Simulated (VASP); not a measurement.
# YTiGe (I4/mmm) in VASP: relaxation of cell and atoms with PBEsol

Aim: the relaxation of cell and atoms of YTiGe with PBEsol.

Program: VASP 6.6.1. These are calculated values, not measurements. Logs are shortened: lines on timing, memory, paths and dates and some standing lists are left out, and cuts for length are marked.

## 1. The cell of the first run

Symmetry: I4/mmm, No. 139, tetragonal system. Conventional cell: a = 4.038 Å, b = 4.038 Å, c = 15.217 Å, α = 90.00°, β = 90.00°, γ = 90.00°. Ge (site symmetry 4mm) has 4 Ti at 2.89 Å and 5 Y at 2.89 to 3.00 Å within 3.8 Å. Within 3.8 Å of Ti (site symmetry mmm) lie 4 Ti at 2.86 Å and 4 Ge at 2.89 Å and 4 Y at 3.25 Å. Within 4.1 Å of Y (site symmetry 4mm) lie 5 Ge at 2.89 to 3.00 Å and 4 Ti at 3.25 Å and 8 Y at 3.81 to 4.04 Å.

## 2. Relaxation of cell and atoms, PBEsol, target pressure 5 GPa, at which the enthalpy is minimised

INCAR reads:

```
SYSTEM = YTiGe
PREC     = Accurate       ! precision mode
ENCUT    = 600            ! plane-wave cutoff, eV
EDIFF    = 1E-7           ! SCF threshold, eV
ISMEAR   = 0              ! smearing method
SIGMA    = 0.0406         ! smearing width, eV
LREAL    = .FALSE.        ! projectors in reciprocal space
LASPH    = .TRUE.         ! aspherical terms in the spheres
NELM     = 60             ! most SCF steps
ALGO     = Normal         ! electronic algorithm
ISIF     = 3              ! what is computed and relaxed
LWAVE    = .FALSE.        ! write WAVECAR
LCHARG   = .FALSE.        ! write CHGCAR
GGA      = PS             ! functional
IBRION   = 2              ! ionic algorithm
NSW      = 100            ! ionic steps
EDIFFG   = -0.01          ! ionic threshold
PSTRESS  = 50.0
```

KPOINTS reads:

```
Automatic mesh
0
G
  6 6 6
  0 0 0
```

POSCAR reads:

```
YTiGe
1.0
    0.0000000000      4.0381670000      0.0000000000
    4.0381670000      0.0000000000      0.0000000000
    2.0190840000      2.0190840000     -7.6085890000
Ge Ti Y
2 2 2
Direct
    0.1360000000      0.1360000000      0.7280000000
    0.8640000000      0.8640000000      0.2720000000
    0.5000000000      0.0000000000      0.0000000000
    0.0000000000      0.5000000000      0.0000000000
    0.3330000000      0.3330000000      0.3340000000
    0.6670000000      0.6670000000      0.6660000000
```

Potentials or basis: VASP PAW PBE potentials, release 64 (Ge_d, Ti_sv, Y_sv).

Launch:

```sh
$ cat potpaw_PBE.64/Ge_d/POTCAR potpaw_PBE.64/Ti_sv/POTCAR potpaw_PBE.64/Y_sv/POTCAR > POTCAR
$ mpirun -np 1 vasp_std > vasp.out
```

OUTCAR:

```text
SYSTEM = YTiGe
   PREC = Accurate
   ENCUT = 600
   EDIFF = 1E-7
   ISMEAR = 0
   LREAL = .FALSE.
   LASPH = .TRUE.
   NELM = 60
   ISIF = 3
   GGA = PS
   IBRION = 2
   NSW = 100
   EDIFFG = -0.01
   PSTRESS = 50.0

 ion  position               nearest neighbor table
   1  0.136  0.136  0.728-   4 2.89   3 2.89   3 2.89   4 2.89   6 2.89   6 2.89   6 2.89   6 2.89
                             5 3.00
   2  0.864  0.864  0.272-   3 2.89   4 2.89   3 2.89   4 2.89   5 2.89   5 2.89   5 2.89   5 2.89
                             6 3.00
   3  0.500  0.000  0.000-   4 2.86   4 2.86   4 2.86   4 2.86   1 2.89   2 2.89   2 2.89   1 2.89
                             5 3.25   6 3.25   6 3.25   5 3.25
   4  0.000  0.500  0.000-   3 2.86   3 2.86   3 2.86   3 2.86   2 2.89   1 2.89   2 2.89   1 2.89
                             5 3.25   6 3.25   6 3.25   5 3.25
   5  0.333  0.333  0.334-   2 2.89   2 2.89   2 2.89   2 2.89   1 3.00   4 3.25   3 3.25   3 3.25
                             4 3.25   6 3.81   6 3.81   6 3.81   6 3.81
   6  0.667  0.667  0.666-   1 2.89   1 2.89   1 2.89   1 2.89   2 3.00   4 3.25   3 3.25   4 3.25
                             3 3.25   5 3.81   5 3.81   5 3.81   5 3.81

  LATTYP: Found a body centered tetragonal cell.
 ALAT       =     4.0381670000
 C/A-ratio  =     3.7683379613

  Lattice vectors:

 A1 = (  -2.0190840000,   2.0190830000,   7.6085890000)
 A2 = (   2.0190830000,  -2.0190840000,   7.6085890000)
 A3 = (   2.0190840000,   2.0190840000,  -7.6085890000)

Analysis of symmetry for initial positions (statically):
=====================================================================
 Subroutine PRICEL returns:
 Original cell was already a primitive cell.

 Routine SETGRP: Setting up the symmetry group for a
 body centered tetragonal supercell.

 Subroutine GETGRP returns: Found 16 space group operations
 (whereof 16 operations were pure point group operations)
 out of a pool of 16 trial point group operations.

The static configuration has the point symmetry D_4h.

Analysis of symmetry for dynamics (positions and initial velocities):
=====================================================================
 Subroutine PRICEL returns:
 Original cell was already a primitive cell.

 Routine SETGRP: Setting up the symmetry group for a
 body centered tetragonal supercell.

 Subroutine GETGRP returns: Found 16 space group operations
 (whereof 16 operations were pure point group operations)
 out of a pool of 16 trial point group operations.

The dynamic configuration has the point symmetry D_4h.

 Subroutine INISYM returns: Found 16 space group operations
 (whereof 16 operations are pure point group operations),
 and found     1 'primitive' translations

----------------------------------------------------------------------------------------

                                     Primitive cell

  volume of cell :     124.0717

  direct lattice vectors                    reciprocal lattice vectors
     0.000000000  4.038167000  0.000000000     0.000000000  0.247637109  0.065715223
     4.038167000  0.000000000  0.000000000     0.247637109  0.000000000  0.065715223
     2.019084000  2.019084000 -7.608589000     0.000000000  0.000000000 -0.131430414

  length of vectors
     4.038167000  4.038167000  8.126747626     0.256208173  0.256208173  0.131430414

  position of ions in fractional coordinates (direct lattice)
     0.136000000  0.136000000  0.728000000
     0.864000000  0.864000000  0.272000000
     0.500000000  0.000000000  0.000000000
     0.000000000  0.500000000  0.000000000
     0.333000000  0.333000000  0.334000000
     0.667000000  0.667000000  0.666000000

  ion indices of the primitive-cell ions
   primitive index   ion index
                 1           1
                 2           2
                 3           3
                 4           4
                 5           5
                 6           6

----------------------------------------------------------------------------------------

 KPOINTS: Automatic mesh

Automatic generation of k-mesh.
 Grid dimensions read from file:
 generate k-points for:    6    6    6

 Generating k-lattice:

  Cartesian coordinates                     Fractional coordinates (reciprocal lattice)
     0.000000000  0.041272851  0.010952537     0.166666667  0.000000000  0.000000000
     0.041272851  0.000000000  0.010952537     0.000000000  0.166666667  0.000000000
     0.000000000  0.000000000 -0.021905069     0.000000000  0.000000000  0.166666667

  Length of vectors
     0.042701362  0.042701362  0.021905069

  Shift w.r.t. Gamma in fractional coordinates (k-lattice)
     0.000000000  0.000000000  0.000000000

 Subroutine IBZKPT returns following result:
 ===========================================

 Found     30 irreducible k-points:

 Following reciprocal coordinates:
            Coordinates               Weight
  0.000000  0.000000  0.000000      1.000000
  0.166667  0.000000 -0.000000      8.000000
  0.333333  0.000000  0.000000      8.000000
  0.500000  0.000000 -0.000000      4.000000
  0.166667  0.166667 -0.000000      8.000000
  0.333333  0.166667  0.000000     16.000000
[... 16 lines left out ...]
 -0.333333 -0.333333  0.166667      4.000000
 -0.166667 -0.333333  0.166667     16.000000
 [... further k-points ...]
   k-points           NKPTS =     30   k-points in BZ     NKDIM =     30   number of bands    NBANDS=     44
   number of dos      NEDOS =    301   number of ions     NIONS =      6
   total plane-waves  NPLWV =  71680
   dimension x,y,z NGX =    32 NGY =   32 NGZ =   70
   dimension x,y,z NGXF=    64 NGYF=   64 NGZF=  140
   ions per type =               2   2   2
   NGX,Y,Z   is equivalent  to a cutoff of  13.17, 13.17, 14.32 a.u.
   NGXF,Y,Z  is equivalent  to a cutoff of  26.35, 26.35, 28.64 a.u.
 SYSTEM =  YTiGe
   PREC   = accura    normal or accurate (medium, high low for compatibility)
   ISTART =      0    job   : 0-new  1-cont  2-samecut
   ICHARG =      2    charge: 1-file 2-atom 10-const
   ISPIN  =      1    spin polarized calculation?
   LNONCOLLINEAR =      F non collinear calculations
   LSORBIT =      F    spin-orbit coupling
   LASPH  =      T    aspherical Exc in radial PAW
   ENCUT  =  600.0 eV  44.10 Ry    6.64 a.u.   8.07  8.07 16.23*2*pi/ulx,y,z
   NELM   =     60;   NELMIN=  2; NELMDL= -5     # of ELM steps
   EDIFF  = 0.1E-06   stopping-criterion for ELM
   LREAL  =      F    real-space projection
   EDIFFG = -.1E-01   stopping-criterion for IOM
   NSW    =    100    number of steps for IOM
   IBRION =      2    ionic relax: 0-MD 1-quasi-New 2-CG
   NFREE  =      1    steps in history (QN), initial steepest desc. (CG)
   ISIF   =      3    stress and relaxation
   ISYM   =      2    0-nonsym 1-usesym 2-fastsym
   POTIM  = 0.5000    time-step for ionic-motion
   TEBEG  =    0.0;   TEEND  =   0.0 temperature during run
   PSTRESS=   50.0 pullay stress
   NELECT =      74.0000    total number of electrons
   NUPDOWN=      -1.0000    fix difference up-down
   EMIN   =  10.00;   EMAX   =-10.00  energy-range for DOS
   EFERMI =   0.00;   METHOD = LEGACY
   ISMEAR =     0;   SIGMA  =   0.04  broadening in eV -4-tet -1-fermi 0-gaus
   EFERMI_NEDOS =   21; number of points for ismear=-14 and -15
   IALGO  =     38    algorithm
   IMIX   =      4    mixing-type and parameters
     AMIX     =   0.40;   BMIX     =  1.00
     AMIX_MAG =   1.60;   BMIX_MAG =  1.00
  volume/ion in A,a.u.               =      20.68       139.55
  Fermi-wavevector in a.u.,A,eV,Ry     =   1.378038  2.604114 25.837308  1.898989
  Thomas-Fermi vector in A             =   2.503136
   LORBIT       =      0    0 simple, 1 ext, 2 COOP (PROOUT), +10 PAW based schemes
   GGA     = PS    functional components
   LHFCALC =     F    Hartree Fock is set to
   AEXX    =    0.0000 exact exchange contribution
   IVDW    =     0    specifies the selected vdW correction
   LEPSILON=     F    determine dielectric tensor
   LRPA    =     F    only Hartree local field effects (RPA)
 conjugate gradient relaxation of ions
 non-spin polarized calculation
 Gauss-broadening in eV      SIGMA  =   0.04
  energy-cutoff  :      600.00
  volume of cell :      124.07
 maximum number of plane-waves:      4188
   NGX = 17   NGY = 17   NGZ = 33

--------------------------------------- Ionic step        1  -------------------------------------------

 number of electron      74.0000007 magnetization

 Free energy of the ion-electron system (eV)
  ---------------------------------------------------
  ext. energy  EPLUGINS =         0.00000000
  ---------------------------------------------------
  free energy    TOTEN  =       -44.17711389 eV

  energy without entropy =      -44.16984650  energy(sigma->0) =      -44.17348019

------------------------ aborting loop because EDIFF is reached ----------------------------------------

  FORCE on cell =-STRESS in cart. coord.  units (eV):
  Direction    XX          YY          ZZ          XY          YZ          ZX
  --------------------------------------------------------------------------------------
  -------------------------------------------------------------------------------------
  Total       -1.1713086     -1.1713086     -1.0914385     -0.0000000      0.0000001      0.0000001
  in kB      -15.1254827    -15.1254827    -14.0940941     -0.0000000      0.0000009      0.0000009
  external PRESSURE =     -64.7816865 kB  Pullay stress =      50.0000000 kB
[... 105 lines left out ...]
  FREE ENERGIE OF THE ION-ELECTRON SYSTEM (eV)
  ---------------------------------------------------
  free  energy   TOTEN  =       -44.1436372150 eV

  energy  without entropy=      -44.1338474990  energy(sigma->0) =      -44.13874236

  enthalpy is  TOTEN    =       -40.5666640943 eV   P V=        3.5769731207

[... ionic steps 4 to 10 ...]

--------------------------------------- Ionic step       11  -------------------------------------------

 number of electron      73.9999979 magnetization

------------------------ aborting loop because EDIFF is reached ----------------------------------------

  FORCE on cell =-STRESS in cart. coord.  units (eV):
  Direction    XX          YY          ZZ          XY          YZ          ZX
  --------------------------------------------------------------------------------------
  -------------------------------------------------------------------------------------
  Total        3.6102158      3.6102158      3.6109575      0.0000000     -0.0000003     -0.0000003
  in kB       49.9131198     49.9131198     49.9233739      0.0000000     -0.0000044     -0.0000044
  external PRESSURE =      -0.0834622 kB  Pullay stress =      50.0000000 kB
[... 69 lines left out ...]
  enthalpy is  TOTEN    =       -40.8178578342 eV   P V=        3.6156830713

--------------------------------------- Ionic step       13  -------------------------------------------

 number of electron      73.9999979 magnetization

 Free energy of the ion-electron system (eV)
  ---------------------------------------------------
  ext. energy  EPLUGINS =         0.00000000
  ---------------------------------------------------
  free energy    TOTEN  =       -44.43252298 eV

  energy without entropy =      -44.42014804  energy(sigma->0) =      -44.42633551

 E-fermi :   6.3138     XC(G=0): -11.3869

 val. band max:        6.3124986367   @ k =  -0.1667   0.0000   0.1667
 cond. band min:       6.3141817114   @ k =  -0.3333   0.1667  -0.0000
 fundamental gap:      0.0016830747
 Fermi energy:         6.3137563610

 k-point     1 :       0.0000    0.0000    0.0000
  band No.  band energies     occupation
      1     -49.9969      2.00000
      2     -49.8502      2.00000
      3     -35.4895      2.00000
      4     -35.4403      2.00000
      5     -26.5536      2.00000
      6     -26.5536      2.00000
[... 1117 lines left out ...]
     43       8.4565      0.00000
     44       8.6046      0.00000

 [... further k-points ...]

------------------------ aborting loop because EDIFF is reached ----------------------------------------

  FORCE on cell =-STRESS in cart. coord.  units (eV):
  Direction    XX          YY          ZZ          XY          YZ          ZX
  --------------------------------------------------------------------------------------
  -------------------------------------------------------------------------------------
  Total        3.6279692      3.6279692      3.6358236      0.0000000     -0.0000004     -0.0000004
  in kB       50.1845870     50.1845870     50.2932349      0.0000000     -0.0000051     -0.0000051
  external PRESSURE =       0.2208030 kB  Pullay stress =      50.0000000 kB
[... 21 lines left out ...]
  FREE ENERGIE OF THE ION-ELECTRON SYSTEM (eV)
  ---------------------------------------------------
  free  energy   TOTEN  =       -44.4325229756 eV

  energy  without entropy=      -44.4201480400  energy(sigma->0) =      -44.42633551

  enthalpy is  TOTEN    =       -40.8178980372 eV   P V=        3.6146249384

 reached required accuracy - stopping structural energy minimisation
```

It took 37 min on 1 thread of Intel Xeon Platinum 8259CL at 2.50GHz (Skylake/Cascade Lake), shared host; peak memory 0.42 GiB.

What came out:

| Property | Result |
| --- | --- |
| Free energy | -44.4325 eV |
| Relaxed volume | 19.30 Å³/atom |
| Relaxed cell | a = 3.914 Å, b = 3.914 Å, c = 8.051 Å, α = 75.93°, β = 75.93°, γ = 90.00° |
| Space group after relaxing (to 0.1 Å) | I4/mmm (No. 139) |
| Energy change on relaxing (the run minimises the enthalpy) | -42.6 meV/atom |
| Ionic steps | 13 |
| Pressure after relaxing | 5.0 GPa |
| Largest force after relaxing | 0.003 eV/Å |
| Band gap on the k mesh | zero (bands 37 and 38 overlap by 0.46 eV) |

Forces on the atoms (eV/Å):
```
Ge   0.000  0.000  0.000
Ge   0.000  0.000  0.000
Ti   0.000  0.000  0.000
Ti   0.000  0.000  0.000
Y    0.000  0.000 -0.003
Y    0.000  0.000  0.003
```

The path:
```tsv
step	energy change (eV)	largest force (eV/Å)	pressure (GPa)	volume (Å³)
1	0.0000	1.2294	-1.48	124.07
2	0.2740	0.8752	12.54	109.66
3	0.0335	1.0156	6.74	114.62
4	-0.1224	0.6396	6.32	114.81
5	-0.2264	0.0347	5.96	115.09
6	-0.2268	0.0499	5.95	115.10
7	-0.2978	0.0579	3.48	117.43
8	-0.2644	0.0023	4.78	116.17
9	-0.2597	0.0162	4.93	115.97
10	-0.2573	0.0237	4.98	115.89
11	-0.2572	0.0249	4.99	115.89
12	-0.2564	0.0155	5.00	115.86
13	-0.2554	0.0034	5.02	115.83
```

Final structure:
```cif
data_structure
_symmetry_space_group_name_H-M 'P 1'
_symmetry_Int_Tables_number 1
_cell_length_a 3.9140
_cell_length_b 3.9140
_cell_length_c 8.0514
_cell_angle_alpha 75.933
_cell_angle_beta 75.933
_cell_angle_gamma 90.000
_cell_volume 115.83
loop_
_atom_site_label
_atom_site_type_symbol
_atom_site_fract_x
_atom_site_fract_y
_atom_site_fract_z
_atom_site_occupancy
Ge1 Ge 0.12337 0.12337 0.75326 1
Ge2 Ge 0.87663 0.87663 0.24674 1
Ti1 Ti 0.50000 0.00000 0.00000 1
Ti2 Ti 0.00000 0.50000 0.00000 1
Y1 Y 0.32470 0.32470 0.35060 1
Y2 Y 0.67530 0.67530 0.64940 1
```

Levels at points of the mesh, in eV from the Fermi level:
```csv
k point,band 35,band 36,band 37,band 38,band 39,band 40
"(0.00, 0.00, 0.00)",-0.62,-0.10,-0.08,-0.02,-0.02,1.66
"(0.50, 0.00, 0.00)",-1.15,-0.16,0.16,0.56,0.66,1.19
"(0.50, 0.50, 0.00)",-1.08,-0.33,-0.22,0.02,0.08,0.17
"(0.00, 0.00, 0.50)",-0.84,0.04,0.30,0.30,0.95,2.18
```

Caveat: the cell is relaxed towards a set pressure, so the run minimises the enthalpy, not the energy; the PAW data sets were made with another functional, which shifts forces and pressure a little.
